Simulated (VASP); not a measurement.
## GaCuSe2: what each functional gives, and what it costs

Aim: compute the gap of GaCuSe2 from the cheapest level upwards and hold each value against experiment. The levels: LDA, PBEsol, PBE, r2SCAN, TB-mBJ, BLYP, TPSS, HSE06, HSEsol and B3LYP. The start is a cell from a database of measured crystal structures.

Calculated with VASP 6.6.1; LDA; plane waves and PAW (Ga_d, Cu, Se), in the first sound run; inputs show where later runs differ.

**Measured values to reproduce.**

“Growth and anisotropy of transport properties of CuGaSe2 single crystals” (2018, pmc:6251020) reports for CuGaSe2, tetragonal chalcopyrite, by temperature-dependent Hall effect (n-type Bridgman-grown single crystal): band gap (thermal gap from Hall coefficient in intrinsic region, perpendicular …) 1.7 eV [thermal activation gap from Hall coefficient slope in the high-temperature intrinsic …].

## 1. Starting point

It takes space group I-42d (No. 122, tetragonal). Conventional cell: a = 5.619 Å, b = 5.619 Å, c = 11.026 Å, α = 90.00°, β = 90.00°, γ = 90.00°. Ga has 4 Se at 2.42 Å nearest. Nearest to Cu lie 4 Se at 2.42 Å. Nearest to Se lie 2 Ga at 2.42 Å and 2 Cu at 2.42 Å. Farther neighbours and most contacts between anions are not listed.

Coordinates:

```xyz
8
Lattice="-2.8096 2.8096 5.5130 2.8096 -2.8096 5.5130 2.8096 2.8096 -5.5130" Properties=species:S:1:pos:R:3 pbc="T T T"
Ga    0.0000    0.0000    5.5130
Ga    2.8096    0.0000    2.7565
Cu    0.0000    0.0000    0.0000
Cu    0.0000    2.8096    2.7565
Se    1.4083    1.4048    1.3783
Se    1.4048    4.2108   -1.3783
Se    1.4013    1.4048    6.8913
Se    1.4048   -1.4013    4.1348
```

## 2. Bands with LDA

Levels along the symmetry lines show where the bands peak and cross; KPOINTS_OPT computes them in the converged potential. LDA, the lowest rung, knows the local density alone.

The input, INCAR:

```
SYSTEM = GaCuSe2
PREC = Accurate
ENCUT = 400
EDIFF = 1E-06
NELM = 100
ISMEAR = 0
SIGMA = 0.02
LREAL = .FALSE.
ALGO = Normal
GGA = CA
NBANDS = 56
LASPH = .TRUE.
LORBIT = 11
LWAVE = .FALSE.
LCHARG = .FALSE.
KPAR = 8
```

The input, POSCAR:

```
GaCuSe2
1.0
   -2.8095500000      2.8095500000      5.5130000000
    2.8095500000     -2.8095500000      5.5130000000
    2.8095500000      2.8095500000     -5.5130000000
Ga Cu Se
2 2 4
Direct
    0.5000000000      0.5000000000      0.0000000000
    0.2500000000      0.7500000000      0.5000000000
    0.0000000000      0.0000000000      0.0000000000
    0.7500000000      0.2500000000      0.5000000000
    0.3750000000      0.3756200000      0.5006200000
    0.6243800000      0.1250000000      0.9993800000
    0.8750000000      0.8743800000      0.4993800000
    0.1256200000      0.6250000000      0.0006200000
```

The input, KPOINTS:

```
Automatic mesh
0
Gamma
4 4 4
0 0 0
```

The input, KPOINTS_OPT:

```
Line mode
12
Line-mode
Reciprocal
  0.00000000   0.00000000   0.00000000 GAMMA
  0.00000000   0.00000000   0.50000000 X

  0.00000000   0.00000000   0.50000000 X
 -0.12985765   0.12985765   0.50000000 Y

 -0.12985765   0.12985765   0.50000000 Y
 -0.31492883   0.31492883   0.31492883 S

 -0.31492883   0.31492883   0.31492883 S
  0.00000000   0.00000000   0.00000000 GAMMA

  0.00000000   0.00000000   0.00000000 GAMMA
  0.50000000   0.50000000  -0.50000000 Z

  0.50000000   0.50000000  -0.50000000 Z
  0.31492883   0.68507117  -0.31492883 S1

  0.31492883   0.68507117  -0.31492883 S1
  0.00000000   0.50000000   0.00000000 N

  0.00000000   0.50000000   0.00000000 N
  0.25000000   0.25000000   0.25000000 P

  0.25000000   0.25000000   0.25000000 P
  0.50000000   0.50000000  -0.12985765 Y1

  0.50000000   0.50000000  -0.12985765 Y1
  0.50000000   0.50000000  -0.50000000 Z

  0.00000000   0.00000000   0.50000000 X
  0.25000000   0.25000000   0.25000000 P
```

The projector-augmented-wave data sets are Ga_d, Cu and Se (PBE family, release 64).

On the command line:

```
$ mpirun -np 8 vasp_std
```

The program printed:

```text
[banner, memory and clock lines left out]
running    8 mpi-ranks, on    1 nodes
 distrk:  each k-point on    1 cores,    8 groups
 distr:  one band on    1 cores,    1 groups

 POSCAR found type information on POSCAR GaCuSe
 POSCAR found :  3 types and       8 ions
|                                                                             |
|           W    W    AA    RRRRR   N    N  II  N    N   GGGG   !!!           |
|           W    W   A  A   R    R  NN   N  II  NN   N  G    G  !!!           |
|           W    W  A    A  R    R  N N  N  II  N N  N  G       !!!           |
|           W WW W  AAAAAA  RRRRR   N  N N  II  N  N N  G  GGG   !            |
|           WW  WW  A    A  R   R   N   NN  II  N   NN  G    G                |
|           W    W  A    A  R    R  N    N  II  N    N   GGGG   !!!           |
|                                                                             |
|     For optimal performance we recommend to set                             |
|       NCORE = 2 up to number-of-cores-per-socket                            |
|     NCORE specifies how many cores store one orbital (NPAR=cpu/NCORE).      |
|     This setting can greatly improve the performance of VASP for DFT.       |
|     The default, NCORE=1 might be grossly inefficient on modern             |
|     multi-core architectures or massively parallel machines. Do your        |
|     Unfortunately you need to use the default for GW and RPA                |
|     calculations (for HF NCORE is supported but not extensively tested      |
|     yet).                                                                   |
|                                                                             |

|                                                                             |
|               ----> ADVICE to this user running VASP <----                  |
|                                                                             |
|     You enforced a specific xc type in the INCAR file but a different       |
|     [... a line on the potential file left out ...]
|     I HOPE YOU KNOW WHAT YOU ARE DOING!                                     |
|                                                                             |

 LDA part: xc-table for (Slater(with rela. corr.)+CA(PZ))
 , standard interpolation
 POSCAR, INCAR and KPOINTS ok, starting setup
 FFT: planning ... GRIDC
 FFT: planning ... GRID_SOFT
 FFT: planning ... GRID
 WAVECAR not read
 entering main loop
       N       E                     dE             d eps       ncg     rms          rms(c)
DAV:   1     0.656296397972E+03    0.65630E+03   -0.25360E+04  1616   0.144E+03
DAV:   2     0.817104846509E+02   -0.57459E+03   -0.53207E+03  1496   0.451E+02
DAV:   3    -0.316064875704E+02   -0.11332E+03   -0.10848E+03  1728   0.160E+02
DAV:   4    -0.388660611103E+02   -0.72596E+01   -0.71979E+01  1944   0.437E+01
DAV:   5    -0.390596052654E+02   -0.19354E+00   -0.19345E+00  1928   0.768E+00    0.129E+01
DAV:   6    -0.393603910243E+02   -0.30079E+00   -0.28067E+01  2072   0.779E+01    0.978E+00
DAV:   7    -0.370227580693E+02    0.23376E+01   -0.75080E+00  1984   0.559E+01    0.335E+00
DAV:   8    -0.370653623866E+02   -0.42604E-01   -0.18918E+00  2296   0.178E+01    0.261E+00
DAV:   9    -0.370008572756E+02    0.64505E-01   -0.76206E-01  2000   0.130E+01    0.771E-01
DAV:  10    -0.369898248844E+02    0.11032E-01   -0.55247E-02  2136   0.412E+00    0.117E-01
DAV:  11    -0.369906889851E+02   -0.86410E-03   -0.81312E-03  1824   0.371E-01    0.721E-02
DAV:  12    -0.369906949649E+02   -0.59798E-05   -0.22194E-04  2408   0.164E-01    0.472E-02
DAV:  13    -0.369906838863E+02    0.11079E-04   -0.43975E-05  2224   0.805E-02    0.176E-02
DAV:  14    -0.369906818000E+02    0.20863E-05   -0.16551E-05  2128   0.534E-02    0.801E-03
DAV:  15    -0.369906818735E+02   -0.73538E-07   -0.21572E-06  1256   0.160E-02
   1 F= -.36990682E+02 E0= -.36990682E+02  d E =-.378478E-07
 Start KPOINTS_OPT (optional k-point list driver)
k-point batch [1-13\132]
       N       E                     dE             ncg
DAV:   1     0.523683067658E+04   -0.64478E+04     1600
DAV:   2    -0.213472059205E+04   -0.73716E+04     1496
DAV:   3    -0.359583649564E+04   -0.14611E+04     1688
DAV:   4    -0.368772308291E+04   -0.91887E+02     1904
DAV:   5    -0.369047131308E+04   -0.27482E+01     1800
DAV:   6    -0.369058661419E+04   -0.11530E+00     2184
DAV:   7    -0.369058892782E+04   -0.23136E-02     1968
DAV:   8    -0.369058898556E+04   -0.57737E-04     2136
DAV:   9    -0.369058898630E+04   -0.74066E-06     1336
[...]
k-point batch [131-132\132]
       N       E                     dE             ncg
DAV:   1     0.182878110660E+05   -0.24779E+04      248
DAV:   2     0.171723255623E+05   -0.11155E+04      232
DAV:   3     0.169418520657E+05   -0.23047E+03      256
DAV:   4     0.169276940283E+05   -0.14158E+02      296
DAV:   5     0.169272671862E+05   -0.42684E+00      264
DAV:   6     0.169272469579E+05   -0.20228E-01      328
DAV:   7     0.169272464588E+05   -0.49907E-03      304
DAV:   8     0.169272464502E+05   -0.85846E-05      320
DAV:   9     0.169272464501E+05   -0.14670E-06      200
```

Elapsed: 71 s, on 8 MPI ranks of Intel Xeon 6975P-C (Granite Rapids), shared host; peak memory 2.9 GiB; 9.4 min of CPU time.

Lines that name or quote the potential files are left out of all logs, and their timing lines are given in words.

Parts of OUTCAR (step 2):

```text
ion  position               nearest neighbor table
   1  0.500  0.500  0.000-   7 2.42   8 2.42   5 2.42   6 2.42
   2  0.250  0.750  0.500-   5 2.42   6 2.42   8 2.42   7 2.42
   3  0.000  0.000  0.000-   6 2.42   8 2.42   7 2.42   5 2.42
   4  0.750  0.250  0.500-   5 2.42   7 2.42   6 2.42   8 2.42
   5  0.375  0.376  0.501-   2 2.42   1 2.42   4 2.42   3 2.42
   6  0.624  0.125  0.999-   2 2.42   1 2.42   4 2.42   3 2.42
   7  0.875  0.874  0.499-   1 2.42   2 2.42   3 2.42   4 2.42
   8  0.126  0.625  0.001-   1 2.42   2 2.42   3 2.42   4 2.42

  LATTYP: Found a body centered tetragonal cell.
 ALAT       =     5.6191000000
 C/A-ratio  =     1.9622359453

 Subroutine GETGRP returns: Found  8 space group operations
 (whereof  4 operations were pure point group operations)

The static configuration has the point symmetry S_4 .
 The point group associated with its full space group is D_2d.

 Found     13 irreducible k-points:

   k-points           NKPTS =     13   k-points in BZ     NKDIM =     13   number of bands    NBANDS=     56

   dimension x,y,z NGX =    48 NGY =   48 NGZ =   48
   dimension x,y,z NGXF=    96 NGYF=   96 NGZF=   96

   ENCUT  =  400.0 eV  29.40 Ry    5.42 a.u.  11.08 11.08 11.08*2*pi/ulx,y,z

   NELECT =      72.0000    total number of electrons

 k-points in reciprocal lattice and weights: Automatic mesh
   0.00000000  0.00000000  0.00000000       0.016
   0.25000000  0.00000000  0.00000000       0.125
   0.50000000  0.00000000  0.00000000       0.062
   0.25000000  0.25000000  0.00000000       0.125
   0.50000000  0.25000000  0.00000000       0.250
  -0.25000000  0.25000000  0.00000000       0.062
   0.50000000  0.50000000  0.00000000       0.031
   0.25000000  0.25000000  0.25000000       0.031
  -0.25000000  0.25000000  0.25000000       0.062
   0.50000000  0.50000000  0.25000000       0.062
  -0.25000000  0.50000000  0.25000000       0.125
  -0.25000000 -0.25000000  0.25000000       0.031
   0.50000000  0.50000000  0.50000000       0.016

 average (electrostatic) potential at core
       1 -66.5987       2 -66.5987       3 -66.1436       4 -66.1436       5 -54.6097
       6 -54.6097       7 -54.6097       8 -54.6097

 E-fermi :   3.7523

 k-point     1 :       0.0000    0.0000    0.0000
  band No.  band energies     occupation
    ...
     32       1.9823      2.00000
     33       2.0813      2.00000
     34       3.5640      2.00000
     35       3.5640      2.00000
     36       3.6918      1.99998
     37       3.8128      0.00002
     38       5.5083      0.00000
     39       5.9036      0.00000
     40       7.6399      0.00000
     41       7.6399      0.00000
    ...

 k-point     2 :       0.2500    0.0000    0.0000
  band No.  band energies     occupation
    ...
     32       2.1299      2.00000
     33       2.1953      2.00000
     34       2.5682      2.00000
     35       3.0594      2.00000
     36       3.4403      2.00000
     37       5.2471      0.00000
     38       6.2012      0.00000
     39       6.4574      0.00000
     40       6.9576      0.00000
     41       7.1830      0.00000
    ...

 k-point     3 :       0.5000    0.0000    0.0000
  band No.  band energies     occupation
    ...
     32       2.2553      2.00000
     33       2.3087      2.00000
     34       2.4094      2.00000
     35       2.5440      2.00000
     36       3.1089      2.00000
     37       5.8540      0.00000
     38       6.2402      0.00000
     39       6.8550      0.00000
     40       7.7768      0.00000
     41       7.7806      0.00000
    ...

  Total       -3.2767556     -3.2767556     -2.9610449      0.0000000      0.0000000      0.0000000
  in kB      -30.1601239    -30.1601239    -27.2542387      0.0000000      0.0000000      0.0000000
  external PRESSURE =     -29.1914955 kB  Pullay stress =       0.0000000 kB

  energy-cutoff  :      400.00
  volume of cell :      174.07
      direct lattice vectors                 reciprocal lattice vectors
    -2.809550000  2.809550000  5.513000000     0.000000000  0.177964443  0.090694722
     2.809550000 -2.809550000  5.513000000     0.177964443  0.000000000  0.090694722
     2.809550000  2.809550000 -5.513000000     0.177964443  0.177964443  0.000000000

 POSITION                                       TOTAL-FORCE (eV/Angst)
 -----------------------------------------------------------------------------------
      0.00000      0.00000      5.51300        -0.000000     -0.000000     -0.000000
      2.80955     -0.00000      2.75650         0.000000     -0.000000      0.000000
      0.00000      0.00000      0.00000        -0.000000     -0.000000     -0.000000
     -0.00000      2.80955      2.75650         0.000000     -0.000000     -0.000000
      1.40826      1.40478      1.37825        -0.424222     -0.000000      0.000000
      1.40477      4.21084     -1.37825        -0.000000      0.424222     -0.000000
      1.40129      1.40477      6.89125         0.424222     -0.000000     -0.000000
      1.40478     -1.40129      4.13475        -0.000000     -0.424222      0.000000
 -----------------------------------------------------------------------------------
    total drift:                               -0.000014     -0.000014     -0.000015

  FREE ENERGIE OF THE ION-ELECTRON SYSTEM (eV)
  ---------------------------------------------------
  free  energy   TOTEN  =       -36.9906818735 eV

  energy  without entropy=      -36.9906818357  energy(sigma->0) =      -36.99068185

 total charge
# of ion       s       p       d       tot
------------------------------------------
    1        0.879   0.741  10.028  11.648
    2        0.879   0.741  10.028  11.648
    3        0.377   0.342   9.282  10.000
    4        0.377   0.342   9.282  10.000
    5        1.450   2.372   0.049   3.871
    6        1.450   2.372   0.049   3.871
    7        1.450   2.372   0.049   3.871
    8        1.450   2.372   0.049   3.871
--------------------------------------------------
tot          8.312  11.652  38.815  58.779

[... 3 further parts left out ...]
```

Spin-orbit coupling is off here; it would split degenerate levels, and it lifts a valence top of Se p states by about 0.1 eV. The PAW data sets were made with PBE, though LDA sets exist; this is a small mismatch. At this level the cell is under a tension of 2.9 GPa, so at these settings it is away from equilibrium.

This step gave:

| Quantity | Value |
| --- | --- |
| electronic steps | 15 |
| electrons | 72 |
| bands | 56 |
| irreducible k points | 13 |
| symmetry operations | 8 |
| free energy (TOTEN) | -36.99 eV |
| Fermi energy | 3.752 eV |
| pressure | -2.919 GPa |
| metallic | no |
| least gap on mesh and path | 0.1209 eV |
| least direct gap on mesh and path | 0.121 eV |
| valence top at k | 0, 0, 0 |
| conduction bottom at k | 0, 0, 0 |
| least direct gap at k | 0, 0, 0 |

The electronic bands at the labelled points (eV, zero at the valence-band top; v1 is the highest filled band, c1 the lowest empty one):

| point | v4 | v3 | v2 | v1 | c1 | c2 | c3 | c4 |
| --- | --- | --- | --- | --- | --- | --- | --- | --- |
| Γ | -1.61 | -0.13 | -0.13 | 0.00 | 0.12 | 1.82 | 2.21 | 3.95 |
| 0.45 of the way | -1.39 | -1.31 | -0.60 | -0.26 | 1.58 | 2.16 | 3.18 | 3.54 |
| X | -0.85 | -0.85 | -0.52 | -0.52 | 1.11 | 1.11 | 3.25 | 3.25 |
| 0.45 of the way | -0.86 | -0.86 | -0.57 | -0.57 | 1.18 | 1.18 | 3.40 | 3.40 |
| Y | -0.89 | -0.89 | -0.73 | -0.73 | 1.40 | 1.40 | 3.78 | 3.78 |
| 0.45 of the way | -1.24 | -1.10 | -0.78 | -0.68 | 1.85 | 1.93 | 2.91 | 3.59 |
| S | -1.48 | -1.26 | -0.77 | -0.58 | 1.92 | 2.37 | 2.44 | 3.39 |
| 0.45 of the way | -1.48 | -1.13 | -0.79 | -0.48 | 1.94 | 2.72 | 2.97 | 3.38 |
| Γ | -1.61 | -0.13 | -0.13 | 0.00 | 0.12 | 1.82 | 2.21 | 3.95 |
| 0.55 of the way | -1.49 | -1.01 | -0.59 | -0.59 | 1.69 | 1.94 | 2.39 | 2.63 |
| Z | -1.27 | -1.27 | -0.94 | -0.94 | 1.82 | 1.82 | 1.87 | 1.87 |
| 0.45 of the way | -1.34 | -1.11 | -1.01 | -0.84 | 1.77 | 2.04 | 2.10 | 2.31 |
| S1 | -1.48 | -1.26 | -0.77 | -0.58 | 1.92 | 2.37 | 2.44 | 3.39 |
| 0.45 of the way | -1.44 | -1.25 | -0.95 | -0.49 | 2.02 | 2.45 | 2.70 | 3.66 |
| N | -1.38 | -1.28 | -1.15 | -0.58 | 2.16 | 2.55 | 3.16 | 4.08 |
| 0.45 of the way | -1.22 | -1.14 | -0.84 | -0.75 | 1.73 | 2.18 | 3.11 | 3.84 |
| P | -0.88 | -0.88 | -0.71 | -0.71 | 1.58 | 1.58 | 2.96 | 2.96 |
| 0.55 of the way | -0.93 | -0.87 | -0.66 | -0.63 | 1.19 | 1.53 | 3.31 | 3.33 |
| Y1 | -0.89 | -0.89 | -0.73 | -0.73 | 1.40 | 1.40 | 3.78 | 3.78 |
| 0.55 of the way | -1.07 | -1.07 | -0.97 | -0.97 | 1.96 | 1.96 | 2.42 | 2.42 |
| Z | -1.27 | -1.27 | -0.94 | -0.94 | 1.82 | 1.82 | 1.87 | 1.87 |
| jump to X | -0.85 | -0.85 | -0.52 | -0.52 | 1.11 | 1.11 | 3.25 | 3.25 |
| 0.45 of the way | -0.86 | -0.86 | -0.62 | -0.62 | 1.30 | 1.30 | 3.15 | 3.15 |
| P | -0.88 | -0.88 | -0.71 | -0.71 | 1.58 | 1.58 | 2.96 | 2.96 |

Of the projections kept (Ga, Cu, Se), the largest for each band there; the rest of the weight can lie on other orbitals:

| point | v4 | v3 | v2 | v1 | c1 | c2 | c3 | c4 |
| --- | --- | --- | --- | --- | --- | --- | --- | --- |
| Γ | Cu 0.93 | Cu 0.52 | Cu 0.52 | Cu 0.54 | Se 0.49 | Ga 0.37 | Se 0.39 | Ga 0.61 |
| X | Cu 0.69 | Cu 0.69 | Cu 0.64 | Cu 0.64 | Ga 0.41 | Ga 0.41 | Se 0.34 | Se 0.34 |
| Y | Cu 0.70 | Cu 0.70 | Cu 0.68 | Cu 0.68 | Se 0.45 | Se 0.45 | Se 0.40 | Se 0.40 |
| S | Cu 0.86 | Cu 0.83 | Cu 0.67 | Cu 0.66 | Ga 0.45 | Se 0.51 | Se 0.44 | Se 0.42 |
| Γ | Cu 0.93 | Cu 0.52 | Cu 0.52 | Cu 0.54 | Se 0.49 | Ga 0.37 | Se 0.39 | Ga 0.61 |
| Z | Cu 0.73 | Cu 0.73 | Cu 0.74 | Cu 0.74 | Ga 0.41 | Ga 0.41 | Ga 0.38 | Ga 0.38 |

Force by atom:

| atom | x (eV/Å) | y (eV/Å) | z (eV/Å) | size |
| --- | --- | --- | --- | --- |
| Ga1 | 0.000 | 0.000 | 0.000 | 0.000 |
| Ga2 | 0.000 | 0.000 | 0.000 | 0.000 |
| Cu3 | 0.000 | 0.000 | 0.000 | 0.000 |
| Cu4 | 0.000 | 0.000 | 0.000 | 0.000 |
| Se5 | -0.424 | 0.000 | 0.000 | 0.424 |
| Se6 | 0.000 | 0.424 | 0.000 | 0.424 |
| Se7 | 0.424 | 0.000 | 0.000 | 0.424 |
| Se8 | 0.000 | -0.424 | 0.000 | 0.424 |

The gap is 0.12 eV, direct at Γ. The gap lies -1.58 eV from the measured 1.70 eV.

(Part 1 of 5 ends here.)

[Lines on the potential files, build, host, timing and source positions are cut from VASP's logs without a mark.]

[Logs are printed without paths, hosts, clocks, repeated set-up lines and the standing remarks that a program may print on its own settings, such as how far it seeks lower states.]

[Hosts, paths, dates, database ids (printed as entryN), source tags and the programs' standing remarks are cut or masked in the printed files.]

[A measured line is paired with the nearest computed mode of its activity, which favours agreement.]

[In band tables of VASP the shares of atoms and orbitals are scaled to a sum of 1 inside the atoms' spheres.]
